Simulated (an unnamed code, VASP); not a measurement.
# Cross-check of Ba4Ca4Al18Si21O77 (glassy 55SiO2-24Al2O3-11BaO-11CaO (mol %)) between VASP and the unnamed code

Aim: how closely do two programs agree when they are given the same cell, functional and k mesh? Of the first pair: The structure shown is the start of the unnamed-code relaxation below; VASP solves that cell, so the two are compared at the walk's first step.

Program: the unnamed code. Level of theory: plane waves, with VASP 6.6.1 beside it; PBE. Results are calculated unless marked as measured.

### Step 1. Starting point

The cell holds 124 atoms: 21 Si, 18 Al, 4 Ba, 4 Ca and 77 O. Cell: a = 11.746 Å, b = 11.746 Å, c = 11.746 Å, α = 90.0°, β = 90.0°, γ = 90.0°. As first built, before any earlier steps moved the atoms or strained the cell (in the runner's words): 124 atoms (21 Si, 18 Al, 4 Ba, 4 Ca, 77 O) placed at random at 2.93 g/cm^3, melted at 4000 K for 10 ps at fixed volume with the Morse and Coulomb pair potential with partial charges (Pedone, Malavasi, Menziani, Cormack and Segre, J. Phys. Chem. B 110, 11780 (2006)). Quenched from 4000 K to 300 K at 60 K/ps and fixed volume, held 10 ps at zero pressure.

### Step 2. The unnamed code: relaxation, PBE

The unnamed code runs on its default PAW (the set named soft_2) files.

The two programs are compared at the cell with which this relaxation starts, whose forces are those of its first step.

Input file input.yaml:

```yaml
crystal:
  lattice:
    - [11.74621, 0.0, 0.0]
    - [0.0, 11.74621, 0.0]
    - [0.0, 0.0, 11.74621]
  atoms:
    - { symbol: Si, position: [0.46012, 0.77016, 0.89984] }
    - { symbol: Si, position: [0.32723, 0.32635, 0.84156] }
    - { symbol: Si, position: [0.22503, 0.34716, 0.18994] }
    - { symbol: Si, position: [0.44413, 0.15903, 0.37466] }
    - { symbol: Si, position: [0.04218, 0.46523, 0.03876] }
    - { symbol: Si, position: [0.3455, 0.98795, 0.80468] }
    - { symbol: Si, position: [0.73792, 0.98508, 0.89947] }
    - { symbol: Si, position: [0.4989, 0.50327, 0.52351] }
    - { symbol: Si, position: [0.33058, 0.78771, 0.48685] }
    - { symbol: Si, position: [0.42226, 0.93998, 0.20938] }
    - { symbol: Si, position: [0.02537, 0.11496, 0.49544] }
    - { symbol: Si, position: [0.66431, 0.92345, 0.32397] }
    - { symbol: Si, position: [0.24621, 0.7386, 0.15652] }
    - { symbol: Si, position: [0.76301, 0.19783, 0.73212] }
    - { symbol: Si, position: [0.50202, 0.07344, 0.99208] }
    - { symbol: Si, position: [0.10082, 0.12, 0.16116] }
    - { symbol: Si, position: [0.53563, 0.33721, 0.71811] }
    - { symbol: Si, position: [0.01573, 0.80821, 0.27209] }
    - { symbol: Si, position: [0.73404, 0.6187, 0.56694] }
    - { symbol: Si, position: [0.14191, 0.71678, 0.66656] }
    - { symbol: Si, position: [0.80254, 0.69276, 0.33373] }
    - { symbol: Al, position: [0.18212, 0.44419, 0.67823] }
    - { symbol: Al, position: [0.48747, 0.27807, 0.14983] }
    - { symbol: Al, position: [0.22911, 0.01026, 0.35517] }
    - { symbol: Al, position: [0.49189, 0.97827, 0.57579] }
    - { symbol: Al, position: [0.41612, 0.60402, 0.29735] }
    - { symbol: Al, position: [0.8964, 0.02835, 0.24858] }
    - { symbol: Al, position: [0.7318, 0.99994, 0.56838] }
    - { symbol: Al, position: [0.98531, 0.29657, 0.82891] }
    - { symbol: Al, position: [0.31286, 0.38806, 0.42718] }
[... 88 atom lines left out ...]
    - { symbol: O, position: [0.36692, 0.04843, 0.30333] }
    - { symbol: O, position: [0.7701, 0.13951, 0.61783] }
    - { symbol: O, position: [0.44988, 0.00923, 0.09704] }
    - { symbol: O, position: [0.35259, 0.25073, 0.40819] }
    - { symbol: O, position: [0.95101, 0.89484, 0.19206] }
    - { symbol: O, position: [0.29175, 0.45417, 0.78401] }
kpoints:
  mp_grid: { grid: [1, 1, 1] }
hamiltonian:
  xc: pbe
scf:
  occupations: { method: gaussian, width: 0.05 }
output:
  forces: true
relax:
  f_tol: 0.05
  max_steps: 150
  cell: {}
```

The run is started by

```sh
$ dft run input.yaml --threads 4 --pin off --max-ram 8192MiB --backend cpu --events-out ev --progress --plain --runs-dir out
```

Numbers of over 12 decimals in the logs are rounded to 6 here.

Output:

```text
Engine: dft, x86_64-unknown-linux-gnu
Pseudopotentials: kind: paw
Pseudopotential: Si, paw, valence charge 4, recommended cutoff 420 eV (normal), Si.paw
Pseudopotential: Al, paw, valence charge 3, recommended cutoff 420 eV (normal), Al.paw
Pseudopotential: Ba, paw, valence charge 10, recommended cutoff 420 eV (normal), Ba.paw
Pseudopotential: Ca, paw, valence charge 10, recommended cutoff 420 eV (normal), Ca.paw
Pseudopotential: O, paw, valence charge 6, recommended cutoff 420 eV (normal), O.paw
Functional definition: PBE
  parameter kappa = 0.804
  parameter beta = 0.066725
  exchange = pbe_x(kappa = kappa, mu = beta*pi^2/3)
  correlation = pbe_c(beta = beta)
Crystal: 124 atoms, lattice volume = 1620.665 Å³
Basis set: ecut = 420 eV, 31559 PW (Γ), exchange–correlation on 160×160×160 points (8 copies of the dense FFT grid, shifted against one another)
Bands: 464, of which v1, the nominal top of the filled ones, is band 340 counted from 1 (339 counted from 0)
Symmetry: 1 space group operations
Space group: P1 (ITA 1), of the structure as read, at distance tolerance 1.2e-4 Å
k-points: 1
Non-local potential: Si, projectors of the file, l = 0: 2, l = 1: 2, l = 2: 2
Non-local potential: Al, projectors of the file, l = 0: 2, l = 1: 2, l = 2: 1
Non-local potential: Ba, projectors of the file, l = 0: 3, l = 1: 2, l = 2: 2, l = 3: 2
Non-local potential: Ca, projectors of the file, l = 0: 3, l = 1: 2, l = 2: 2
Non-local potential: O, projectors of the file, l = 0: 2, l = 1: 2, l = 2: 1
PAW form: soft (Blöchl's): semilocal exchange-correlation on the pseudo side does not see the compensation charge
PAW one-centre angular grid: Si, 110 points (default); XC on 64 Gauss nodes
PAW one-centre angular grid: Al, 110 points (default); XC on 64 Gauss nodes
PAW one-centre angular grid: Ba, 194 points (default); XC on 64 Gauss nodes
PAW one-centre angular grid: Ca, 110 points (default); XC on 64 Gauss nodes
PAW one-centre angular grid: O, 110 points (default); XC on 64 Gauss nodes
Initial density: superposition of atomic densities (neutral atoms: chi_scale 0, normalization atom), corrected by the library's trained network
Initial wavefunctions: pseudopotential atomic-orbital guess
Functional: x = pbe(κ = 0.804, μ = 0.219515), c = pbe(β = 0.066725)
SCF iter   1: F=—  HF=-97935.186429 eV  |F-HF|=—  |Δ(HF+E_count)|=         —  Δρ=2.04e-3  dr2=8.75e-2  ethr=1.77e-3  ⟨swp⟩=7.0  Hψ=2373  notcnv=0  defer=95
preconditioner: auto → Resta (q_TF=auto, 2.361 Å⁻¹)  ε∞=3.4  [insulator: Δε(μ)=3.163 eV  Ē_g=15.251 eV  σ=0.050 eV  W_gap=1.00  n_scr=364 (ndim 8)  ℏωp=23.8 eV  f_vac=0.084  D(μ)=0.00/eV (n_scr^D=0)  ε∞_Penn≈3.4]
SCF iter   2: F=—  HF=-97935.198670 eV  |F-HF|=—  |Δ(HF+E_count)|=   1.22e-2  Δρ=1.07e-3  dr2=2.23e-2  ethr=1.29e-5  ⟨swp⟩=2.0  Hψ=781  notcnv=0  defer=104
SCF iter   3: F=—  HF=-97935.202864 eV  |F-HF|=—  |Δ(HF+E_count)|=   4.19e-3  Δρ=5.30e-4  dr2=6.03e-3  ethr=3.27e-6  ⟨swp⟩=2.0  Hψ=596  notcnv=0  defer=104
SCF iter   4: F=—  HF=-97935.202879 eV  |F-HF|=—  |Δ(HF+E_count)|=   1.44e-5  Δρ=1.66e-4  dr2=5.36e-4  ethr=8.87e-7  ⟨swp⟩=2.0  Hψ=596  notcnv=0  defer=104
SCF iter   5: F=—  HF=-97935.202948 eV  |F-HF|=—  |Δ(HF+E_count)|=   6.92e-5  Δρ=1.13e-4  dr2=1.85e-4  ethr=7.88e-8  ⟨swp⟩=2.0  Hψ=596  notcnv=0  defer=104
SCF iter   6: F=—  HF=-97935.202932 eV  |F-HF|=—  |Δ(HF+E_count)|=   1.59e-5  Δρ=3.29e-5  dr2=1.80e-5  ethr=2.73e-8  ⟨swp⟩=2.0  Hψ=596  notcnv=0  defer=104
SCF iter   7: F=—  HF=-97935.202583 eV  |F-HF|=—  |Δ(HF+E_count)|=   3.49e-4  Δρ=1.30e-5  dr2=2.47e-6  ethr=2.65e-9  ⟨swp⟩=2.0  Hψ=804  notcnv=0  defer=116
SCF iter   8: F=—  HF=-97935.202584 eV  |F-HF|=—  |Δ(HF+E_count)|=   1.65e-6  Δρ=7.26e-6  dr2=7.49e-7  ethr=3.63e-10  ⟨swp⟩=2.0  Hψ=650  notcnv=0  defer=116
SCF iter   9: F=-97935.202585 eV  HF=-97935.202585 eV  |F-HF|=2.40e-8  |Δ(HF+E_count)|=   2.59e-7  Δρ=1.75e-6  dr2=4.83e-8  ethr=1.47e-11  ⟨swp⟩=2.0  Hψ=1458  notcnv=0
SCF 1 converged in 9 iterations: F = -97935.202585 eV  dr2 = 4.83e-8
  greatest PAW one-centre occupation: 0.995 electrons in one spin orbital (limit 2), on the Ca atom at site 44 (counted from 0), in its partial waves of l = 0
relax step   1: F+E_penalty+E_count = -97935.20258459 eV  Δ(F+E_penalty+E_count) = +0.000e0 eV  max|allowed force component| = 4.659e0 eV/Å  Δτ_max = 0.0000 Å  P = +8.191 GPa  Ω = 1620.665 Å³  (9 SCF iters, dr2 threshold 1.00e-7 eV, accepted)
Crystal: 124 atoms, lattice volume = 1649.857 Å³
Basis set: ecut = 420 eV, 32227 PW (Γ), exchange–correlation on 160×160×160 points (8 copies of the dense FFT grid, shifted against one another)
Initial density: handed on by an earlier stage of this run
Initial wavefunctions: those handed on with the density
iter 1 solved again at ethr=2.72e-4 eV; its pass at ethr=3.10e-3 eV (dr2=1.85e0 eV) is discarded
[...]
- { symbol: Si, position: [0.011025, 0.801836, 0.281729] }
    - { symbol: Si, position: [0.738931, 0.605451, 0.562373] }
    - { symbol: Si, position: [0.124024, 0.708964, 0.675184] }
    - { symbol: Si, position: [0.803180, 0.685461, 0.331824] }
    - { symbol: Al, position: [0.178558, 0.456666, 0.664231] }
    - { symbol: Al, position: [0.485103, 0.273725, 0.166899] }
    - { symbol: Al, position: [0.209194, 0.015108, 0.368811] }
    - { symbol: Al, position: [0.467245, 0.971450, 0.597649] }
    - { symbol: Al, position: [0.424345, 0.620477, 0.303424] }
    - { symbol: Al, position: [0.903555, 0.020306, 0.247807] }
    - { symbol: Al, position: [0.717076, 0.996361, 0.569244] }
    - { symbol: Al, position: [1.003598, 0.284262, 0.802612] }
    - { symbol: Al, position: [0.317916, 0.389956, 0.413590] }
    - { symbol: Al, position: [0.690294, 0.830514, 0.714680] }
    - { symbol: Al, position: [0.867598, 0.456358, 0.254446] }
    - { symbol: Al, position: [0.414246, 0.554454, 0.757041] }
    - { symbol: Al, position: [0.630693, 0.696233, 0.099968] }
    - { symbol: Al, position: [0.875916, 0.847966, 0.050163] }
    - { symbol: Al, position: [0.100265, 0.707576, 0.946087] }
    - { symbol: Al, position: [0.643419, 0.492050, 0.189976] }
    - { symbol: Al, position: [0.950710, 0.875409, 0.549249] }
    - { symbol: Al, position: [0.163303, 0.136817, 0.904615] }
    - { symbol: Ba, position: [0.752552, 0.221744, 0.394192] }
    - { symbol: Ba, position: [0.108851, 0.576950, 0.398256] }
    - { symbol: Ba, position: [0.816515, 0.250082, 0.043347] }
    - { symbol: Ba, position: [0.744651, 0.570466, 0.843260] }
    - { symbol: Ca, position: [0.939693, 0.396603, 0.567476] }
    - { symbol: Ca, position: [0.432480, 0.536447, 0.041692] }
    - { symbol: Ca, position: [0.280830, 0.187725, 0.608576] }
    - { symbol: Ca, position: [0.00891804, 0.942192, 0.804437] }
    - { symbol: O, position: [0.861993, 0.289094, 0.746799] }
    - { symbol: O, position: [0.604022, 0.944878, 0.655068] }
    - { symbol: O, position: [0.642038, 0.275652, 0.742966] }
    - { symbol: O, position: [0.324095, 0.632368, 0.190160] }
    - { symbol: O, position: [0.138152, 0.756007, 0.247959] }
    - { symbol: O, position: [0.602390, 0.766585, 0.823190] }
    - { symbol: O, position: [0.618872, 0.581618, 0.492251] }
    - { symbol: O, position: [0.938967, 0.445946, 0.379956] }
    - { symbol: O, position: [0.932893, 0.689326, 0.274482] }
    - { symbol: O, position: [0.463276, 0.090148, 0.505594] }
    - { symbol: O, position: [0.080253, 0.355517, 0.698787] }
    - { symbol: O, position: [0.554928, 0.632107, 0.227371] }
    - { symbol: O, position: [0.559227, 0.197136, 0.056634] }
    - { symbol: O, position: [0.842798, 0.986749, 0.00129912] }
    - { symbol: O, position: [0.239624, 0.427065, 0.294181] }
    - { symbol: O, position: [0.435688, 0.491623, 0.402078] }
    - { symbol: O, position: [0.403087, 0.871415, 0.861569] }
    - { symbol: O, position: [0.236877, 0.247834, 0.838281] }
    - { symbol: O, position: [0.421927, 0.090063, 0.901952] }
    - { symbol: O, position: [0.345983, 0.696730, 0.403841] }
    - { symbol: O, position: [0.422560, 0.577488, 0.612785] }
    - { symbol: O, position: [0.745207, 0.372306, 0.222778] }
    - { symbol: O, position: [0.544663, 0.911314, 0.269906] }
    - { symbol: O, position: [0.669715, 1.000684, 0.430896] }
[...]
- { symbol: O, position: [0.148053, 0.135218, 0.047870] }
    - { symbol: O, position: [0.332184, 0.855254, 0.201788] }
    - { symbol: O, position: [0.360634, 0.046179, 0.313581] }
    - { symbol: O, position: [0.750234, 0.131400, 0.615732] }
    - { symbol: O, position: [0.442832, 0.018086, 0.104165] }
    - { symbol: O, position: [0.347405, 0.247082, 0.425505] }
    - { symbol: O, position: [0.950194, 0.886714, 0.189541] }
    - { symbol: O, position: [0.288101, 0.462736, 0.770611] }
```

The job ended after 2.7 min (4 threads of AMD EPYC 9R45 (Zen 5), shared host; peak memory 2.5 GiB).

### Step 3. VASP: single point, PBE, start cell, pair 1

The same cell, functional, mesh and smearing now go to VASP, with its own data sets.

Lines of VASP's logs that name or quote its potential files are left out.

Input file INCAR:

```
SYSTEM = Ba4Ca4Al18Si21O77
PREC = Accurate
ENCUT = 520
EDIFF = 1E-06
NELM = 120
ISMEAR = 0
SIGMA = 0.05
LREAL = Auto
ALGO = Normal
GGA = PE
NBANDS = 432
LORBIT = 11
LWAVE = .FALSE.
LCHARG = .FALSE.
ISIF = 2
LASPH = .TRUE.
GGA_COMPAT = .FALSE.
EFERMI = MIDGAP
NCORE = 4
```

Input file POSCAR:

```
Ba4Ca4Al18Si21O77
1.0
   11.7462100000      0.0000000000      0.0000000000
    0.0000000000     11.7462100000      0.0000000000
    0.0000000000      0.0000000000     11.7462100000
Si Al Ba Ca O
21 18 4 4 77
Direct
    0.4601228822      0.7701633123      0.8998391822
    0.3272289530      0.3263520744      0.8415565531
    0.2250257743      0.3471587857      0.1899421175
    0.4441262331      0.1590300190      0.3746570170
    0.0421838193      0.4652309128      0.0387614388
    0.3454986757      0.9879527099      0.8046765723
    0.7379231258      0.9850836993      0.8994731066
    0.4989013478      0.5032687139      0.5235135418
    0.3305832264      0.7877093973      0.4868463956
    0.4222638621      0.9399797892      0.2093781739
    0.0253698853      0.1149562284      0.4954364003
    0.6643078917      0.9234467969      0.3239683268
    0.2462070745      0.7386041966      0.1565185707
    0.7630120694      0.1978340248      0.7321169977
    0.5020172464      0.0734364531      0.9920817012
    0.1008240105      0.1199961520      0.1611583651
    0.5356280877      0.3372066394      0.7181124805
    0.0157327342      0.8082096268      0.2720877628
    0.7340410226      0.6187016919      0.5669403152
    0.1419096032      0.7167758792      0.6665639385
    0.8025397128      0.6927596220      0.3337331786
    0.1821183173      0.4441858267      0.6782272750
    0.4874678726      0.2780726720      0.1498270506
    0.2291121987      0.0102586281      0.3551698803
    0.4918863191      0.9782729919      0.5757942349
    0.4161171987      0.6040161039      0.2973469740
    0.8963997749      0.0283495698      0.2485823087
    0.7318020025      0.9999395550      0.5683790772
    0.9853135607      0.2965722561      0.8289141774
    0.3128583603      0.3880570839      0.4271760849
[... 88 atom lines left out ...]
    0.3669183507      0.0484326434      0.3033318832
    0.7701037186      0.1395088288      0.6178333267
    0.4498812809      0.0092285086      0.0970440678
    0.3525903249      0.2507276815      0.4081912379
    0.9510131353      0.8948418256      0.1920619502
    0.2917536805      0.4541720266      0.7840060752
```

Input file KPOINTS:

```
Automatic mesh
0
Gamma
1 1 1
0 0 0
```

PAW data sets: Si, Al, Ba_sv, Ca_sv and O (PBE family, release 64).

The run is started by

```sh
$ mpirun -np 16 vasp_gam
```

Output:

```text
[banner, memory and clock lines left out]
running   16 mpi-ranks, on    1 nodes
[...]
LDA part: xc-table for (Slater+PW92), standard interpolation
 POSCAR, INCAR and KPOINTS ok, starting setup
[...]
entering main loop
       N       E                     dE             d eps       ncg     rms          rms(c)
DAV:   1     0.680747293147E+04    0.68075E+04   -0.39911E+05   872   0.156E+03
DAV:   2    -0.404792208323E+03   -0.72123E+04   -0.69435E+04  1072   0.393E+02
DAV:   3    -0.104257108387E+04   -0.63778E+03   -0.63318E+03  1024   0.127E+02
DAV:   4    -0.106267422736E+04   -0.20103E+02   -0.20026E+02  1080   0.214E+01
[...]
DAV:  17    -0.920493130308E+03    0.31904E-05   -0.93818E-05  1008   0.228E-02    0.117E-02
DAV:  18    -0.920493130380E+03   -0.71843E-07   -0.13542E-05  1000   0.691E-03    0.857E-03
DAV:  19    -0.920493129642E+03    0.73788E-06   -0.34493E-06   880   0.485E-03
   1 F= -.92049313E+03 E0= -.92049313E+03  d E =0.000000E+00
```

Parts of OUTCAR (step 3):

```text
  Total       82.7177327     95.0230252     78.7099647     -3.1186512    -16.4196238     -3.0809447
  in kB       81.7741280     93.9390475     77.8120787     -3.0830751    -16.2323165     -3.0457987
  external PRESSURE =      84.5084180 kB  Pullay stress =       0.0000000 kB

 POSITION                                       TOTAL-FORCE (eV/Angst)
 -----------------------------------------------------------------------------------
      5.40470      9.04650     10.56970         2.436507     -2.983314      3.281822
      3.84370      3.83340      9.88510        -0.398196     -0.154246      0.756030
      2.64320      4.07780      2.23110        -0.339558     -2.200298      0.368687
      5.21680      1.86800      4.40080        -2.068425     -2.913448     -0.621138
      0.49550      5.46470      0.45530        -0.052980      1.303356      0.100577
      4.05830     11.60470      9.45190        -1.241763      0.423604      1.288266
[...]
0.13340      9.99730      4.71380         1.124583     -0.215993     -1.354307
     11.35790      5.88250      1.78470         0.666002     -0.045092     -0.657201
      6.25120      2.38440      3.38330         2.472735      1.222866     -1.962948
      2.40060      0.03740      9.66330         0.665837     -0.052303     -0.175695
      4.42100      0.07280      7.91400         0.087484      0.893180     -0.533420
      3.06740     10.45300      5.07040        -0.760274      0.956090     -1.331127
     11.45650      4.36490     11.29770        -0.753972     -0.728504      0.098389
[...]
-----------------------------------------------------------------------------------
    total drift:                                0.007177     -0.003441     -0.002483

  FREE ENERGIE OF THE ION-ELECTRON SYSTEM (eV)
  ---------------------------------------------------
  free  energy   TOTEN  =      -920.4931296423 eV

  energy  without entropy=     -920.4931296423  energy(sigma->0) =     -920.49312964

[... 3 further parts left out ...]
[key lines of the parts left out:]
E-fermi :   4.6592
```

Harder data sets than Ba_sv exist (the GW ones), and pressures, volumes and forces can shift noticeably with them.

### Step 4. Side by side

Known differences besides the potentials themselves: the cutoff is 420 eV in the unnamed code and 520 eV in VASP (PREC = Accurate, projectors in real space). Total energies have different zeros and are not compared.

Forces on 9 of the 124 atoms, those with the largest forces and the largest differences (eV/Å; atoms numbered as in POSCAR):

```
atom         unnamed x, y, z            VASP x, y, z
 Si1    2.477, -2.998, 3.235    2.437, -2.983, 3.282
 Si4  -2.043, -2.877, -0.610  -2.068, -2.913, -0.621
 Si9     2.106, 2.955, 0.234     2.108, 2.929, 0.268
Si14    -0.179, 2.484, 3.347    -0.209, 2.501, 3.372
Si17   -2.008, 4.463, -1.843   -1.953, 4.392, -1.869
 O69   -0.370, -0.911, 0.049   -0.381, -0.793, 0.087
 O80    2.480, 1.202, -1.867    2.473, 1.223, -1.963
O100     1.875, 1.556, 2.729     1.924, 1.569, 2.823
O120   0.022, -2.192, -4.659   0.010, -2.259, -4.702
```

The forces differ by 28 meV/Å r.m.s., which is 2.3 % of the r.m.s. force of 1.205 eV/Å (both taken over all components).

### Step 5. The unnamed code: relaxation, PBE

This run makes the geometry at which the two programs are then compared. The cell compared in this pair holds 1673.21 Å³, against 1620.67 Å³ for the pair before.

The structure compared here is the end of the unnamed-code relaxation.

This is the run of step 2 again, met here at its other cell.

[end of part 1 of 2]

[Lines on the potential files, build, host, timing and source positions are cut from VASP's logs without a mark.]

[Logs are printed without paths, hosts, clocks, repeated set-up lines and the standing remarks that a program may print on its own settings, such as how far it seeks lower states.]

[Hosts, paths, dates, database ids (printed as entryN), source tags and the programs' standing remarks are cut or masked in the printed files.]

[VASP runs that did not converge can be left out without a line of their own.]
